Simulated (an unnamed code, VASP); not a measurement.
# Nb3Sn: VASP beside the unnamed code, part 2 of 2

Aim: how closely do two programs agree when they are given the same cell, functional and k mesh? The two relaxations start from unlike cells of this crystal (the structure described is the unnamed code's start), so only their ends are compared.

VASP 6.6.1 and the unnamed code.

So far: Starting point; the unnamed code: relaxation of cell and atoms, PBEsol with D3(BJ).

**3. VASP: relaxation of cell and atoms, PBEsol with D3(BJ)**

Level of this step: PBEsol with D3(BJ); plane waves and PAW (Nb_sv, Sn_d) (VASP).

Its own start cell and the same functional, mesh and smearing now go to VASP, with its own data sets.

Lines of VASP's logs that name or quote its potential files are left out.

INCAR reads:

```
SYSTEM = Nb3Sn
PREC = Accurate
ENCUT = 500
EDIFF = 1E-07
NELM = 120
ISMEAR = 0
SIGMA = 0.1
LREAL = .FALSE.
ALGO = Normal
GGA = PS
IVDW = 12
NBANDS = 65
LASPH = .TRUE.
LORBIT = 11
LWAVE = .FALSE.
LCHARG = .FALSE.
ISIF = 3
IBRION = 2
NSW = 80
EDIFFG = -0.005
GGA_COMPAT = .FALSE.
NELMIN = 4
KPAR = 2
```

POSCAR reads:

```
Nb3Sn
1.0
    5.1943179418      0.0000000000      0.0000000000
    0.0000000000      5.1943179418      0.0000000000
    0.0000000000      0.0000000000      5.1943179418
Nb Sn
6 2
Direct
    0.2500000000      0.0000000000      0.5000000000
    0.5000000000      0.7500000000      0.0000000000
    0.7500000000      0.0000000000      0.5000000000
    0.5000000000      0.2500000000      0.0000000000
    0.0000000000      0.5000000000      0.7500000000
    0.0000000000      0.5000000000      0.2500000000
    0.0000000000      0.0000000000      0.0000000000
    0.5000000000      0.5000000000      0.5000000000
```

KPOINTS reads:

```
Automatic mesh
0
Gamma
6 6 6
0 0 0
```

Potentials, in the order of the species: Nb_sv and Sn_d (PBE family, release 64).

Launch:

```
mpirun -np 2 vasp_std
```

Numbers of over 12 decimals in the logs are rounded to 6 here.

The program printed:

```text
[banner, memory and clock lines left out]
running    2 mpi-ranks, on    1 nodes
 distrk:  each k-point on    1 cores,    2 groups
 distr:  one band on    1 cores,    1 groups

 POSCAR found type information on POSCAR NbSn
 POSCAR found :  2 types and       8 ions
|                                                                             |
|               ----> ADVICE to this user running VASP <----                  |
|                                                                             |
|     You enforced a specific xc type in the INCAR file but a different       |
|     [... a line on the potential file left out ...]
|     I HOPE YOU KNOW WHAT YOU ARE DOING!                                     |
|                                                                             |

 LDA part: xc-table for (Slater+PW92), standard interpolation
 POSCAR, INCAR and KPOINTS ok, starting setup
 FFT: planning ... GRIDC
 FFT: planning ... GRID_SOFT
 FFT: planning ... GRID
 WAVECAR not read
 entering main loop
       N       E                     dE             d eps       ncg     rms          rms(c)
DAV:   1     0.178416354248E+04    0.17842E+04   -0.50002E+04  2730   0.216E+03
DAV:   2     0.204061028394E+03   -0.15801E+04   -0.15426E+04  2640   0.805E+02
DAV:   3    -0.466160499029E+02   -0.25068E+03   -0.24073E+03  3463   0.270E+02
DAV:   4    -0.762818977660E+02   -0.29666E+02   -0.28947E+02  3888   0.833E+01
DAV:   5    -0.790052052375E+02   -0.27233E+01   -0.26968E+01  4768   0.214E+01    0.198E+01
DAV:   6    -0.761679685119E+02    0.28372E+01   -0.86177E+00  3736   0.151E+01    0.665E+00
DAV:   7    -0.758736844375E+02    0.29428E+00   -0.20226E+00  4120   0.704E+00    0.270E+00
DAV:   8    -0.758725953503E+02    0.10891E-02   -0.24473E-01  4151   0.257E+00    0.639E-01
DAV:   9    -0.758734224384E+02   -0.82709E-03   -0.38188E-02  4144   0.107E+00    0.375E-01
DAV:  10    -0.758740285423E+02   -0.60610E-03   -0.62304E-03  4327   0.373E-01    0.584E-02
DAV:  11    -0.758739918378E+02    0.36704E-04   -0.46876E-04  3608   0.116E-01    0.277E-02
DAV:  12    -0.758739802876E+02    0.11550E-04   -0.49257E-05  4456   0.393E-02    0.404E-03
DAV:  13    -0.758739799322E+02    0.35544E-06   -0.41584E-06  3744   0.111E-02    0.245E-03
DAV:  14    -0.758739797319E+02    0.20027E-06   -0.47286E-07  2840   0.398E-03    0.650E-04
DAV:  15    -0.758739796225E+02    0.10935E-06   -0.68094E-08  2192   0.164E-03    0.280E-04
DAV:  16    -0.758739796279E+02   -0.53424E-08   -0.22260E-08  2056   0.982E-04
   1 F= -.81714492E+02 E0= -.81680933E+02  d E =-.817145E+02
 curvature:   0.00 expect dE= 0.000E+00 dE for cont linesearch  0.000E+00
 trial: gam= 0.00000 g(F)=  0.424E-49 g(S)=  0.441E-04 ort = 0.000E+00 (trialstep = 0.100E+01)
 search vector abs. value=  0.441E-04
 bond charge predicted
       N       E                     dE             d eps       ncg     rms          rms(c)
DAV:   1    -0.758693277824E+02    0.46518E-02   -0.24168E-02  2976   0.126E+00    0.173E-01
DAV:   2    -0.758688556396E+02    0.47214E-03   -0.25329E-03  3472   0.386E-01    0.100E-01
DAV:   3    -0.758686582251E+02    0.19741E-03   -0.14392E-03  3920   0.218E-01    0.576E-02
DAV:   4    -0.758686559572E+02    0.22680E-05   -0.16533E-04  3624   0.614E-02    0.217E-02
DAV:   5    -0.758686664676E+02   -0.10510E-04   -0.17490E-05  4312   0.195E-02    0.183E-02
DAV:   6    -0.758686712075E+02   -0.47399E-05   -0.42084E-06  3592   0.853E-03    0.101E-02
DAV:   7    -0.758686765611E+02   -0.53536E-05   -0.48564E-06  3968   0.834E-03    0.185E-03
DAV:   8    -0.758686755926E+02    0.96856E-06   -0.53746E-07  2800   0.392E-03    0.135E-03
DAV:   9    -0.758686757707E+02   -0.17817E-06   -0.34588E-08  1840   0.159E-03    0.533E-04
DAV:  10    -0.758686758457E+02   -0.74948E-07   -0.19467E-08  1840   0.917E-04
   2 F= -.81714468E+02 E0= -.81680937E+02  d E =0.241785E-04
 trial-energy change:    0.000024  1 .order    0.000023   -0.000044    0.000091
 step:   0.3195(harm=  0.3262)  dis= 0.00000  next Energy=   -81.714499 (dE=-0.702E-05)
 bond charge predicted
       N       E                     dE             d eps       ncg     rms          rms(c)
DAV:   1    -0.758726063139E+02   -0.39305E-02   -0.11198E-02  2854   0.862E-01    0.118E-01
DAV:   2    -0.758723974130E+02    0.20890E-03   -0.11752E-03  3432   0.262E-01    0.682E-02
DAV:   3    -0.758723096379E+02    0.87775E-04   -0.66757E-04  3920   0.148E-01    0.390E-02
DAV:   4    -0.758723034451E+02    0.61928E-05   -0.76662E-05  3592   0.417E-02    0.145E-02
DAV:   5    -0.758723034628E+02   -0.17686E-07   -0.82559E-06  4152   0.135E-02    0.125E-02
DAV:   6    -0.758723024683E+02    0.99451E-06   -0.19644E-06  3528   0.591E-03    0.709E-03
DAV:   7    -0.758722998820E+02    0.25863E-05   -0.23833E-06  3896   0.592E-03    0.137E-03
DAV:   8    -0.758723006491E+02   -0.76708E-06   -0.25282E-07  2384   0.278E-03    0.899E-04
DAV:   9    -0.758723005613E+02    0.87823E-07   -0.26637E-08  1808   0.136E-03
   3 F= -.81714499E+02 E0= -.81680949E+02  d E =-.692802E-05
 curvature:  -0.16 expect dE=-0.391E-08 dE for cont linesearch -0.391E-08
 trial: gam=-0.02276 g(F)=  0.139E-49 g(S)=  0.239E-07 ort = 0.103E-05 (trialstep = 0.864E+00)
 search vector abs. value=  0.113E-09
 reached required accuracy - stopping structural energy minimisation
```

OUTCAR, selected parts (step 3):

```text
ion  position               nearest neighbor table
   1  0.250  0.000  0.500-   3 2.60   3 2.60   8 2.90   7 2.90   8 2.90   7 2.90
   2  0.500  0.750  0.000-   4 2.60   4 2.60   8 2.90   8 2.90   7 2.90   7 2.90
   3  0.750  0.000  0.500-   1 2.60   1 2.60   8 2.90   7 2.90   8 2.90   7 2.90
   4  0.500  0.250  0.000-   2 2.60   2 2.60   8 2.90   8 2.90   7 2.90   7 2.90
   5  0.000  0.500  0.750-   6 2.60   6 2.60   8 2.90   7 2.90   7 2.90   8 2.90
   6  0.000  0.500  0.250-   5 2.60   5 2.60   8 2.90   7 2.90   7 2.90   8 2.90
   7  0.000  0.000  0.000-   1 2.90   2 2.90   3 2.90   4 2.90   5 2.90   6 2.90   1 2.90   3 2.90
                             5 2.90   6 2.90   2 2.90   4 2.90
   8  0.500  0.500  0.500-   1 2.90   2 2.90   3 2.90   4 2.90   5 2.90   6 2.90   2 2.90   4 2.90
                             1 2.90   3 2.90   5 2.90   6 2.90

  LATTYP: Found a simple cubic cell.
 ALAT       =     5.1943179418

 Subroutine GETGRP returns: Found 48 space group operations
 (whereof 24 operations were pure point group operations)

The static configuration has the point symmetry T_h .
 The point group associated with its full space group is O_h .

 Found     20 irreducible k-points:

   k-points           NKPTS =     20   k-points in BZ     NKDIM =     20   number of bands    NBANDS=     65

   dimension x,y,z NGX =    40 NGY =   40 NGZ =   40
   dimension x,y,z NGXF=    80 NGYF=   80 NGZF=   80

   ENCUT  =  500.0 eV  36.75 Ry    6.06 a.u.   9.47  9.47  9.47*2*pi/ulx,y,z

   NELECT =     106.0000    total number of electrons

 k-points in reciprocal lattice and weights: Automatic mesh
   0.00000000  0.00000000  0.00000000       0.005
   0.16666667  0.00000000  0.00000000       0.028
   0.33333333  0.00000000  0.00000000       0.028
   0.50000000  0.00000000  0.00000000       0.014
   0.16666667  0.16666667  0.00000000       0.056
   0.33333333  0.16666667  0.00000000       0.111
   0.50000000  0.16666667  0.00000000       0.056
   0.33333333  0.33333333  0.00000000       0.056
   0.50000000  0.33333333  0.00000000       0.056
[...]
0.50000000  0.50000000  0.33333333       0.028
   0.50000000  0.50000000  0.50000000       0.005

 Edisp (eV)   -5.84579

 average (electrostatic) potential at core
       1 -75.7459       2 -75.7459       3 -75.7459       4 -75.7459       5 -75.7459
       6 -75.7459       7 -94.0067       8 -94.0067

 E-fermi :  12.0356

 k-point     1 :       0.0000    0.0000    0.0000
  band No.  band energies     occupation
    ...
     50      11.4471      2.00000
     51      11.4471      2.00000
     52      11.4471      2.00000
     53      11.9662      1.67358
     54      11.9662      1.67358
     55      14.5541      0.00000
     56      14.5541      0.00000
     57      14.5541      0.00000
     58      14.7906      0.00000
     59      15.7629      0.00000
    ...

 k-point     2 :       0.1667    0.0000    0.0000
  band No.  band energies     occupation
    ...
     50      11.4247      2.00000
     51      11.5110      2.00000
     52      11.5110      2.00000
     53      12.0298      1.06503
     54      12.0385      0.96751
     55      14.2865      0.00000
     56      14.4452      0.00000
     57      14.4452      0.00000
     58      15.1678      0.00000
     59      15.3801      0.00000
    ...

 k-point     3 :       0.3333    0.0000    0.0000
  band No.  band energies     occupation
    ...
     50      11.3260      2.00000
     51      11.3534      2.00000
     52      11.3534      2.00000
     53      11.9322      1.85621
     54      12.0142      1.23747
     55      13.4191      0.00000
     56      14.3132      0.00000
     57      14.3132      0.00000
     58      15.0041      0.00000
     59      15.0840      0.00000
    ...

 Edisp (eV)   -5.84220

  Total      -0.00115    -0.00115    -0.00115     0.00000    -0.00000    -0.00000
  in kB      -0.01316    -0.01316    -0.01316     0.00000    -0.00000    -0.00000
  external pressure =       -0.01 kB  Pullay stress =        0.00 kB

  energy-cutoff  :      500.00
  volume of cell :      140.11
      direct lattice vectors                 reciprocal lattice vectors
     5.193823993 -0.000000000  0.000000000     0.192536367 -0.000000000  0.000000000
     0.000000000  5.193823993  0.000000000     0.000000000  0.192536367  0.000000000
    -0.000000000 -0.000000000  5.193823993    -0.000000000 -0.000000000  0.192536367

 POSITION                                       TOTAL-FORCE (eV/Angst)
 -----------------------------------------------------------------------------------
      1.29846     -0.00000      2.59691        -0.000000      0.000000     -0.000000
      2.59691      3.89537      0.00000        -0.000000      0.000000      0.000000
      3.89537     -0.00000      2.59691         0.000000     -0.000000     -0.000000
      2.59691      1.29846      0.00000         0.000000     -0.000000     -0.000000
     -0.00000      2.59691      3.89537         0.000000      0.000000      0.000000
     -0.00000      2.59691      1.29846        -0.000000     -0.000000     -0.000000
     -0.00000     -0.00000      0.00000        -0.000000     -0.000000      0.000000
      2.59691      2.59691      2.59691        -0.000000     -0.000000      0.000000
 -----------------------------------------------------------------------------------
    total drift:                                0.000000     -0.000000      0.000000

  FREE ENERGIE OF THE ION-ELECTRON SYSTEM (eV)
  ---------------------------------------------------
  free  energy   TOTEN  =       -81.7144992885 eV

  energy  without entropy=      -81.6473982854  energy(sigma->0) =      -81.68094879

 reached required accuracy - stopping structural energy minimisation

 total charge
# of ion       s       p       d       tot
------------------------------------------
    1        2.193   6.006   2.575  10.774
    2        2.193   6.006   2.575  10.774
    3        2.193   6.006   2.575  10.774
    4        2.193   6.006   2.575  10.774
    5        2.193   6.006   2.575  10.774
    6        2.193   6.006   2.575  10.774
    7        1.095   1.524  10.075  12.694
    8        1.095   1.524  10.075  12.694
--------------------------------------------------
tot         15.348  39.086  35.599  90.033

[... 3 further parts left out ...]
```

CONTCAR:

```
Nb3Sn
   1.00000000000000
     5.1938239933569115   -0.0000000000000000    0.0000000000000000
     0.0000000000000000    5.1938239933569115    0.0000000000000000
    -0.0000000000000000   -0.0000000000000000    5.1938239933569115
  Nb              Sn
     6     2
Direct
     0.2500000000000000    0.0000000000000000    0.5000000000000000
     0.5000000000000000    0.7500000000000000    0.0000000000000000
     0.7500000000000000    0.0000000000000000    0.5000000000000000
     0.5000000000000000    0.2500000000000000    0.0000000000000000
     0.0000000000000000    0.5000000000000000    0.7500000000000000
     0.0000000000000000    0.5000000000000000    0.2500000000000000
     0.0000000000000000    0.0000000000000000    0.0000000000000000
     0.5000000000000000    0.5000000000000000    0.5000000000000000
```

Dispersion corrections of this kind ignore metallic screening and tend to overbind metals.

**4. Comparison**

Known differences besides the potentials themselves: the cutoff is 420 eV in the unnamed code and 500 eV in VASP; the unnamed code makes its cores anew for this functional, VASP keeps those of its PBE data sets; the unnamed code adds a Pulay correction to the stress that steers its cell, VASP none. Total energies have different zeros and are not compared.

The two programs side by side:

| quantity | unnamed code | VASP | difference |
| --- | --- | --- | --- |
| volume (Å³) | 140.27 | 140.11 | +0.12 % |
| edge a after relaxation, in the typed setting (Å) | 5.196 | 5.194 | +0.04 % |

**5. Summary of results**

| Item | Value |
| --- | --- |
| difference in volume (relaxation of cell and atoms, PBEsol with D3(BJ)) | 0.12 % |

What this shows: The difference in volume is 0.12 % (relaxation of cell and atoms, PBEsol with D3(BJ)), within the 1.2 % picked in this series as the mark of a large difference, as far as the stopping tolerances let one tell. Such differences can come from data sets, numerical settings and the points named under the comparisons, not from the functional's error against experiment.

[Lines on the potential files, build, host, timing and source positions are cut from VASP's logs without a mark.]

[Logs are printed without paths, hosts, clocks, repeated set-up lines and the standing remarks that a program may print on its own settings, such as how far it seeks lower states.]

[Hosts, paths, dates, database ids (printed as entryN), source tags and the programs' standing remarks are cut or masked in the printed files.]

[VASP runs that did not converge can be left out without a line of their own.]
